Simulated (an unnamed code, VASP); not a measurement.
# Cross-check of ZrF4 between VASP and the unnamed code

Wanted: the spread between two codes on one cell, functional and k mesh. Of the first pair: The structure shown is the start of the unnamed-code relaxation below; VASP solves that cell, so the two are compared at the walk's first step.

Main program and level: unnamed code; plane waves, with VASP 6.6.1 beside it; PBEsol with D3(BJ).

## 1. The structure

The cell holds 10 atoms: 8 F and 2 Zr. Its edges and angles: a = 4.231 Å, b = 4.231 Å, c = 38.477 Å, α = 90.0°, β = 90.0°, γ = 90.0°. It derives from ZrF4. As first built, before any earlier steps moved the atoms or strained the cell (in the runner's words): kind sheets cut from a layered crystal; sheets 2. Vacuum lies along c.

## 2. The unnamed code: relaxation, PBEsol with D3(BJ)

The unnamed code runs on its default PAW (the set named soft_2) files.

The two programs are compared at the cell with which this relaxation starts, whose forces are those of its first step.

The input, input.yaml:

```yaml
crystal:
  lattice:
    - [4.231018, 0.0, 0.0]
    - [0.0, 4.231018, 0.0]
    - [0.0, 0.0, 38.477018898]
  atoms:
    - { symbol: F, position: [0.0, 0.0, 0.805078454] }
    - { symbol: Zr, position: [0.0, 0.0, 0.75451031] }
    - { symbol: F, position: [0.0, 0.5, 0.75451031] }
    - { symbol: F, position: [0.5, 0.0, 0.75451031] }
    - { symbol: F, position: [0.0, 0.0, 0.703942165] }
    - { symbol: F, position: [0.0, 0.0, 0.296057835] }
    - { symbol: Zr, position: [0.0, 0.0, 0.24548969] }
    - { symbol: F, position: [0.0, 0.5, 0.24548969] }
    - { symbol: F, position: [0.5, 0.0, 0.24548969] }
    - { symbol: F, position: [0.0, 0.0, 0.194921546] }
kpoints:
  mp_grid: { grid: [6, 6, 1] }
scf:
  occupations: { method: fermi_dirac, width: 0.02 }
  n_extra_bands: 10
hamiltonian:
  xc: pbesol
  pseudopotentials: { kind: paw }
  dispersion: d3bj
output:
  forces: true
  write_potential: true
  volumetric_format: []
relax:
  f_tol: 0.03
  max_steps: 45
  cell: { fix: [c, alpha, beta] }
```

The run is started by

```console
$ dft run input.yaml --threads 4 --pin off --max-ram 12288MiB --backend cpu --events-out ev --progress --plain --runs-dir out
```

Numbers of over 12 decimals in the logs are rounded to 6 here.

Output:

```text
scf.n_extra_bands = 10 over 40 filled bands (N_el = 80.0): the run solves 50 bands
Engine: dft, x86_64-unknown-linux-gnu
Pseudopotentials: kind: paw
Pseudopotential: F, paw, valence charge 7, recommended cutoff 420 eV (normal), F.paw
Pseudopotential: Zr, paw, valence charge 12, recommended cutoff 420 eV (normal), Zr.paw
Functional definition: PBEsol
  exchange = pbesol_x
  correlation = pbesol_c
Crystal: 10 atoms, lattice volume = 688.797 Å³
Basis set: ecut = 420 eV, 13269 PW (Γ), exchange–correlation on 60×60×540 points (8 copies of the dense FFT grid, shifted against one another)
Bands: 50, of which v1, the nominal top of the filled ones, is band 40 counted from 1 (39 counted from 0)
Symmetry: 16 space group operations
Space group: P4/mmm (ITA 123), of the structure as read, at distance tolerance 8.8e-5 Å
k-points: 10 of 36
Non-local potential: F, projectors of the file, l = 0: 2, l = 1: 2, l = 2: 1
Non-local potential: Zr, projectors of the file, l = 0: 3, l = 1: 2, l = 2: 2, l = 3: 2
PAW form: soft (Blöchl's): semilocal exchange-correlation on the pseudo side does not see the compensation charge
PAW frozen core: F, regenerated for the run's functional, and the local potential with it (the file was generated under x = pbe(κ = 0.804, μ = 0.219515), c = pbe(β = 0.066725))
PAW frozen core: Zr, regenerated for the run's functional, and the local potential with it (the file was generated under x = pbe(κ = 0.804, μ = 0.219515), c = pbe(β = 0.066725))
PAW one-centre angular grid: F, 110 points (default); XC on 64 Gauss nodes
PAW one-centre angular grid: Zr, 590 points (default); XC on 64 Gauss nodes
Initial density: superposition of atomic densities (neutral atoms: chi_scale 0, normalization atom), corrected by the library's trained network
Initial wavefunctions: pseudopotential atomic-orbital guess
Functional: x = pbesol(κ = 0.804, μ = 0.123457), c = pbesol(β = 0.046)
SCF iter   1: F=—  HF=-14674.479120 eV  |F-HF|=—  |Δ(HF+E_count)|=         —  Δρ=6.85e-3  dr2=2.14e-1  ethr=1.77e-3  ⟨swp⟩=6.6  Hψ=2012  notcnv=0
preconditioner: auto → Resta (q_TF=auto, 1.906 Å⁻¹)  ε∞=1.7  [insulator: Δε(μ)=4.332 eV  Ē_g=13.259 eV  σ=0.020 eV  W_gap=1.00  n_scr=82 (ndim 8)  ℏωp=11.3 eV  f_vac=0.755  D(μ)=0.00/eV (n_scr^D=0)  ε∞_Penn≈1.7  vacuum switching on, ρ_ref=1.3e-2 e/Å³]
SCF iter   2: F=—  HF=-14674.439616 eV  |F-HF|=—  |Δ(HF+E_count)|=   3.95e-2  Δρ=3.33e-3  dr2=6.13e-2  ethr=2.67e-4  ⟨swp⟩=2.5  Hψ=959  notcnv=0  defer=34
SCF iter   3: F=—  HF=-14674.424997 eV  |F-HF|=—  |Δ(HF+E_count)|=   1.46e-2  Δρ=8.19e-4  dr2=3.48e-3  ethr=7.67e-5  ⟨swp⟩=2.2  Hψ=787  notcnv=0  defer=34
SCF iter   4: F=—  HF=-14674.425381 eV  |F-HF|=—  |Δ(HF+E_count)|=   3.84e-4  Δρ=4.70e-4  dr2=1.09e-3  ethr=4.34e-6  ⟨swp⟩=2.0  Hψ=892  notcnv=0  defer=34
SCF iter   5: F=—  HF=-14674.425336 eV  |F-HF|=—  |Δ(HF+E_count)|=   4.50e-5  Δρ=9.43e-5  dr2=3.53e-5  ethr=1.36e-6  ⟨swp⟩=2.0  Hψ=706  notcnv=0  defer=34
SCF iter   6: F=—  HF=-14674.424691 eV  |F-HF|=—  |Δ(HF+E_count)|=   6.45e-4  Δρ=1.48e-5  dr2=7.87e-7  ethr=4.41e-8  ⟨swp⟩=2.0  Hψ=866  notcnv=0  defer=34
SCF iter   7: F=—  HF=-14674.424691 eV  |F-HF|=—  |Δ(HF+E_count)|=   5.04e-7  Δρ=5.92e-6  dr2=1.87e-7  ethr=1.25e-10  ⟨swp⟩=10.0  Hψ=3433  notcnv=0
SCF iter   8: F=—  HF=-14674.424692 eV  |F-HF|=—  |Δ(HF+E_count)|=   3.63e-7  Δρ=6.34e-6  dr2=2.53e-7  ethr=1.25e-10  ⟨swp⟩=10.0  Hψ=3102  notcnv=0
SCF iter   9: F=-14674.424692 eV  HF=-14674.424692 eV  |F-HF|=9.64e-9  |Δ(HF+E_count)|=   1.15e-8  Δρ=1.90e-6  dr2=2.29e-8  ethr=1.25e-10  ⟨swp⟩=7.0  Hψ=3172  notcnv=0
SCF 1 converged in 9 iterations: F = -14674.424692 eV  dr2 = 2.29e-8
  greatest PAW one-centre occupation: 0.996 electrons in one spin orbital (limit 2), on the Zr atom at site 6 (counted from 0), in its partial waves of l = 0
relax step   1: F+E_penalty+E_count = -14674.42469171 eV  Δ(F+E_penalty+E_count) = +0.000e0 eV  max|allowed force component| = 9.922e-1 eV/Å  Δτ_max = 0.0000 Å  P = -1.293 GPa  Ω = 688.797 Å³  fix = [c, alpha, beta]  reactions: c -1.811 GPa  (9 SCF iters, dr2 threshold 1.00e-7 eV, accepted)
Crystal: 10 atoms, lattice volume = 669.246 Å³
Basis set: ecut = 420 eV, 12961 PW (Γ), exchange–correlation on 60×60×540 points (8 copies of the dense FFT grid, shifted against one another)
Initial density: handed on by an earlier stage of this run
Initial wavefunctions: those handed on with the density
iter 1 solved again at ethr=7.91e-5 eV; its pass at ethr=3.10e-3 eV (dr2=6.33e-2 eV) is discarded
SCF iter   1: F=—  HF=-14674.611936 eV  |F-HF|=—  |Δ(HF+E_count)|=         —  Δρ=2.48e-3  dr2=6.29e-2  ethr=7.91e-5  ⟨swp⟩=2.4  Hψ=2188  notcnv=0
[...]
SCF iter   2: F=—  HF=-14674.574399 eV  |F-HF|=—  |Δ(HF+E_count)|=   4.32e-4  Δρ=8.55e-6  dr2=2.54e-7  ethr=3.43e-10  ⟨swp⟩=3.0  Hψ=1258  notcnv=0
SCF iter   3: F=—  HF=-14674.574399 eV  |F-HF|=—  |Δ(HF+E_count)|=   3.22e-8  Δρ=4.28e-6  dr2=2.14e-8  ethr=3.17e-10  ⟨swp⟩=2.0  Hψ=622  notcnv=0
SCF iter   4: F=—  HF=-14674.574399 eV  |F-HF|=—  |Δ(HF+E_count)|=   1.70e-8  Δρ=1.63e-6  dr2=7.16e-9  ethr=2.68e-11  ⟨swp⟩=2.0  Hψ=812  notcnv=0
SCF iter   5: F=—  HF=-14674.574399 eV  |F-HF|=—  |Δ(HF+E_count)|=   1.17e-9  Δρ=7.20e-7  dr2=1.85e-9  ethr=8.95e-12  ⟨swp⟩=2.0  Hψ=820  notcnv=0
SCF iter   6: F=-14674.574399 eV  HF=-14674.574399 eV  |F-HF|=5.64e-11  |Δ(HF+E_count)|=  2.55e-11  Δρ=1.40e-7  dr2=6.17e-11  ethr=1.00e-12  ⟨swp⟩=6.0  Hψ=2769  notcnv=0
SCF 6 converged in 6 iterations: F = -14674.574399 eV  dr2 = 6.17e-11
relax step   6: F+E_penalty+E_count = -14674.57439934 eV  Δ(F+E_penalty+E_count) = +1.454e-3 eV  max|allowed force component| = 2.774e-3 eV/Å  Δτ_max = 0.0000 Å  P = +0.001 GPa  Ω = 665.722 Å³  fix = [c, alpha, beta]  reactions: c +0.003 GPa  stress off target by 8.74e-5 GPa on what of the cell is left free  SCF on the basis re-selected at this cell (its energy is not comparable with the rows above)  (6 SCF iters)
basis re-selected at this cell: Δ(F+E_penalty+E_count) = +1.454e-3 eV, ΔP = -0.003 GPa vs the last step (what re-selecting the basis moved, of the pressure what is left beyond the Pulay correction that the steps carried, after the strain that the cell walked since its last selection, with what the two solves' SCF thresholds leave and, on support functions, any second-order correction that the steps lacked; it is no m [...]
WARN: The output density's exchange-correlation potential varies sharply where the density is thin. Do not read a vacuum level from v_tot or v_xc, or from such a field of the output density. On a cell that repeats whose density bears no net charge and no dipole along the vacuum's axis use v_es (v_loc + v_h of the components); under efield.dipole_correction with no amplitude use v_es + v_field, which holds any externa [...]
SCF converged after 6 iterations
Free energy (F): -14674.574399 eV
Harris-Foulkes:  -14674.574399 eV  (|F-HF|=5.64e-11)
Internal energy: -14674.574399 eV  (E = F + TS)
E sigma→0 (E₀):  -14674.574399 eV
Fermi energy:    -5.324036 eV
--- Per-component energies (eV) ---
  E_band       = -1514.329282
  E_kinetic    = 2312.441692
  E_local      = -41264.962270  (includes V_loc(G=0)·N_el)
  E_nonlocal   = 742.447481
  E_hartree    = 19284.415469
  E_xc         = -947.954026
  E_vxc        = -1188.715793  (∫ρ·V_xc dr)
  E_paw        = -7345.655063  (= ΣΔE_a)
  E_vpaw       = -684.387693  (= ΣTr[D̂ρ^β])
  E_aug_tail   = 0.016343  (compensation charges beyond the density's cutoff)
  E_ewald      = 12544.410934
  E_disp       = -0.405941  (pairwise vdW)
  E_core_change = 0.670982  (= ΣΔE_core)
  E_smearing   = -0.000000  (= −TS)
  E_closure    = 0.000000  (closes the sum)
  Σ components = -14674.574399   (vs F -14674.574399, Δ=0.00e0)
--- Forces (eV/Å), atoms counted from 1 ---
  atom   1  F      0.00000000     0.00000000     0.00277389
  atom   2  Zr     0.00000000     0.00000000    -0.00003968
  atom   3  F      0.00000000     0.00000000     0.00000419
  atom   4  F      0.00000000     0.00000000     0.00000419
  atom   5  F      0.00000000     0.00000000    -0.00272272
  atom   6  F      0.00000000     0.00000000     0.00272272
  atom   7  Zr     0.00000000     0.00000000     0.00003968
  atom   8  F      0.00000000     0.00000000    -0.00000419
  atom   9  F      0.00000000     0.00000000    -0.00000419
  atom  10  F      0.00000000     0.00000000    -0.00277389
  max |Σ_I F_I| component: 3.16e-29 eV/Å
--- Stress (GPa, compression-positive) ---
        0.000087       0.000000       0.000000
        0.000000       0.000087       0.000000
        0.000000       0.000000       0.003326
  P = ⅓ Tr σ = 0.0012 GPa (0.012 kbar)
--- Band table (eV; the first three rows and the last of 10) ---
  k-point 0: bands = [... 36 lower, -8.0011, -8.0011, -7.6643, -7.6642, -3.0627, -3.0627, -1.4036, -1.4036, ... 6 higher]
  k-point 1: bands = [... 36 lower, -8.0004, -8.0003, -7.6619, -7.6619, -2.7835, -2.7835, -1.3929, -1.3929, ... 6 higher]
  k-point 2: bands = [... 36 lower, -7.9980, -7.9980, -7.6586, -7.6584, -2.2206, -2.2206, -1.3713, -1.3713, ... 6 higher]
  k-point 9: bands = [... 36 lower, -8.1084, -8.1084, -7.6538, -7.6538, -1.0313, -1.0313, -0.5230, -0.5230, ... 6 higher]
--- Relaxed structure (4 steps of the walk, 4 accepted, 2 SCFs on fresh bases) ---
  F+E_penalty+E_count = -14674.57439934 eV   max|allowed force component| = 2.774e-3 eV/Å   (the final SCF, on the basis selected at the relaxed cell)
  cell:  # Å, volume = 665.7218 Å³
    - [4.159544, 0, 0.0]
    - [0, 4.159544, 0.0]
    - [0.0, 0.0, 38.477018898]
  atoms:
    - { symbol: F, position: [0, 0, 0.804163] }
    - { symbol: Zr, position: [0, 0, 0.754509] }
    - { symbol: F, position: [0, 0.5, 0.754509] }
    - { symbol: F, position: [0.5, 0, 0.754509] }
    - { symbol: F, position: [0, 0, 0.704854] }
    - { symbol: F, position: [0, 0, 0.295146] }
    - { symbol: Zr, position: [0, 0, 0.245491] }
    - { symbol: F, position: [0, 0.5, 0.245491] }
    - { symbol: F, position: [0.5, 0, 0.245491] }
    - { symbol: F, position: [0, 0, 0.195837] }
```

It took 28 s on 4 threads of Intel Xeon Platinum 8488C (Sapphire Rapids), shared host; peak memory 1.4 GiB.

(Continued in part 2 of 2.)

[Lines on the potential files, build, host, timing and source positions are cut from VASP's logs without a mark.]

[Logs are printed without paths, hosts, clocks, repeated set-up lines and the standing remarks that a program may print on its own settings, such as how far it seeks lower states.]

[Hosts, paths, dates, database ids (printed as entryN), source tags and the programs' standing remarks are cut or masked in the printed files.]

[VASP runs that did not converge can be left out without a line of their own.]
